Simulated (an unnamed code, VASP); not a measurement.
# Sn in two plane-wave programs, part 3 of 3

Wanted: the spread between two codes on one cell, functional and k mesh. The cell is taken from a series of runs on this material, whose earlier steps may have relaxed, scaled, displaced or heated it; both programs get it as it stands.

VASP 6.6.1 and the unnamed code.

So far: Starting point; the unnamed code: zone-centre phonons, PBEsol; VASP: zone-centre phonons, PBEsol.

## Step 3: VASP: zone-centre phonons, PBEsol (continued)

Level of this step: PBEsol; plane waves and PAW (Sn_d) (VASP).

Numbers of over 12 decimals in the logs are rounded to 6 here.

From OUTCAR (step 3):

```text
ion  position               nearest neighbor table
   1  0.502  0.502  0.502-   2 2.80   2 2.80   2 2.80   2 2.82
   2  0.748  0.748  0.748-   1 2.80   1 2.80   1 2.80   1 2.82

  LATTYP: Found a trigonal (rhomboedric) cell.
 ALAT       =     4.6288084189
 COS(alpha) =     0.5207955520

 Subroutine GETGRP returns: Found 12 space group operations
 (whereof  6 operations were pure point group operations)

The static configuration has the point symmetry C_3v.
 The point group associated with its full space group is D_3d.

   k-points           NKPTS =   1728   k-points in BZ     NKDIM =   1728   number of bands    NBANDS=     20

   dimension x,y,z NGX =    36 NGY =   36 NGZ =   36
   dimension x,y,z NGXF=    72 NGYF=   72 NGZF=   72

   ENCUT  =  500.0 eV  36.75 Ry    6.06 a.u.   8.44  8.44  8.44*2*pi/ulx,y,z

   NELECT =      28.0000    total number of electrons

 k-points in reciprocal lattice and weights: Points of the shifted mesh
   0.04166667  0.04166667  0.04166667       0.001
   0.04166667  0.04166667  0.12500000       0.001
   0.04166667  0.04166667  0.20833333       0.001
   0.04166667  0.04166667  0.29166667       0.001
   0.04166667  0.04166667  0.37500000       0.001
   0.04166667  0.04166667  0.45833333       0.001
   0.04166667  0.04166667  0.54166667       0.001
   0.04166667  0.04166667  0.62500000       0.001
   0.04166667  0.04166667  0.70833333       0.001
[...]
0.95833333  0.95833333  0.87500000       0.001
   0.95833333  0.95833333  0.95833333       0.001

 average (electrostatic) potential at core
       1-101.2593       2-101.2593

  Total        0.5188693      0.5188693      0.5188693     -0.2753193     -0.2753193     -0.2753193
  in kB       12.2420936     12.2420936     12.2420936     -6.4958265     -6.4958265     -6.4958265
  external PRESSURE =      12.2420936 kB  Pullay stress =       0.0000000 kB

  energy-cutoff  :      500.00
  volume of cell :       67.91
      direct lattice vectors                 reciprocal lattice vectors
     0.068430275  3.272704132  3.272704132    -0.157656083  0.154427105  0.154427105
     3.272704132  0.068430275  3.272704132     0.154427105 -0.157656083  0.154427105
     3.272704132  3.272704132  0.068430275     0.154427105  0.154427105 -0.157656083

 POSITION                                       TOTAL-FORCE (eV/Angst)
 -----------------------------------------------------------------------------------
      3.31839      3.31839      3.31839        -0.001325     -0.001325     -0.001325
      4.94891      4.94891      4.94891         0.001325      0.001325      0.001325
 -----------------------------------------------------------------------------------
    total drift:                                0.000000      0.000000      0.000000

 Eigenvectors and eigenvalues of the dynamical matrix
 ----------------------------------------------------

   1 f  =    5.682372 THz    35.703396 2PiTHz  189.543526 cm-1    23.500392 meV
             X         Y         Z           dx          dy          dz
      3.318388  3.318388  3.318388    -0.288675   -0.288675    0.577350
      4.948911  4.948911  4.948911     0.288675    0.288675   -0.577350

   2 f  =    5.682372 THz    35.703396 2PiTHz  189.543526 cm-1    23.500392 meV
             X         Y         Z           dx          dy          dz
      3.318388  3.318388  3.318388    -0.500000    0.500000    0.000000
      4.948911  4.948911  4.948911     0.500000   -0.500000   -0.000000

   3 f  =    5.632271 THz    35.388602 2PiTHz  187.872335 cm-1    23.293190 meV
             X         Y         Z           dx          dy          dz
      3.318388  3.318388  3.318388    -0.408248   -0.408248   -0.408248
      4.948911  4.948911  4.948911     0.408248    0.408248    0.408248

   4 f  =    0.000000 THz     0.000001 2PiTHz    0.000003 cm-1     0.000000 meV
             X         Y         Z           dx          dy          dz
      3.318388  3.318388  3.318388     0.000152    0.001032   -0.707106
      4.948911  4.948911  4.948911     0.000152    0.001032   -0.707106

   5 f/i=    0.000000 THz     0.000000 2PiTHz    0.000001 cm-1     0.000000 meV
             X         Y         Z           dx          dy          dz
      3.318388  3.318388  3.318388     0.620921    0.338314    0.000628
      4.948911  4.948911  4.948911     0.620921    0.338314    0.000628

   6 f/i=    0.000000 THz     0.000001 2PiTHz    0.000003 cm-1     0.000000 meV
             X         Y         Z           dx          dy          dz
      3.318388  3.318388  3.318388     0.338315   -0.620921   -0.000834
      4.948911  4.948911  4.948911     0.338315   -0.620921   -0.000834

 ELASTIC MODULI CONTR FROM IONIC RELAXATION (kBar)
 Direction    XX          YY          ZZ          XY          YZ          ZX
 --------------------------------------------------------------------------------
 XX          -0.6934     -0.4198     -0.4198      4.0897     12.7198      2.4761
 YY          -0.4198     -0.6934     -0.4198      2.4761      4.0897     12.7198
 ZZ          -0.4198     -0.4198     -0.6934     12.7198      2.4761      4.0897
 XY           4.0897      2.4761     12.7198   -302.6230     30.0009     30.0009
 YZ          12.7198      4.0897      2.4761     30.0009   -302.6230     30.0009
 ZX           2.4761     12.7198      4.0897     30.0009     30.0009   -302.6230
 --------------------------------------------------------------------------------
```

## Step 4: Comparison

Known differences besides the potentials themselves: the cutoff is 420 eV in the unnamed code and 500 eV in VASP; the unnamed code makes its cores anew for this functional, VASP keeps those of its PBE data sets. Total energies have different zeros and are not compared.

The two programs side by side:

```csv
quantity,unnamed code,VASP,difference
optical mode 1 (cm⁻¹),187.6,187.9,-0.17 %
optical mode 2 to 3 (cm⁻¹),189.3,189.5,-0.12 %
```

Modes are paired by rising frequency, not by their patterns, so a pair may set unlike modes beside each other; they are those without the splitting of longitudinal modes.

## Step 5: Outcome

| Item | Value |
| --- | --- |
| r.m.s. difference of the optical zone-centre modes, each program's sorted by frequency (zone-centre phonons, PBEsol) | 0.26 cm⁻¹ |

What this shows: The r.m.s. difference of the optical zone-centre modes, each program's sorted by frequency is 0.26 cm⁻¹ (zone-centre phonons, PBEsol). How closely two codes agree says nothing of how well the functional describes the real material.

Wall times of the underlying runs (DFPT phonons, PBEsol, Sn, 2 atoms, k-mesh 12×12×12), on shared hosts:

| program | cutoff | hardware | wall time |
| --- | --- | --- | --- |
| VASP | 500 eV | 2 MPI ranks of AMD EPYC 7R43 (Zen 3) | not given |
| unnamed code | 420 eV | 4 threads of Intel Xeon Platinum 8581C at 2.30GHz (Emerald Rapids) | 14 s |

[Lines on the potential files, build, host, timing and source positions are cut from VASP's logs without a mark.]

[Logs are printed without paths, hosts, clocks, repeated set-up lines and the standing remarks that a program may print on its own settings, such as how far it seeks lower states.]

[Hosts, paths, dates, database ids (printed as entryN), source tags and the programs' standing remarks are cut or masked in the printed files.]

[VASP runs that did not converge can be left out without a line of their own.]
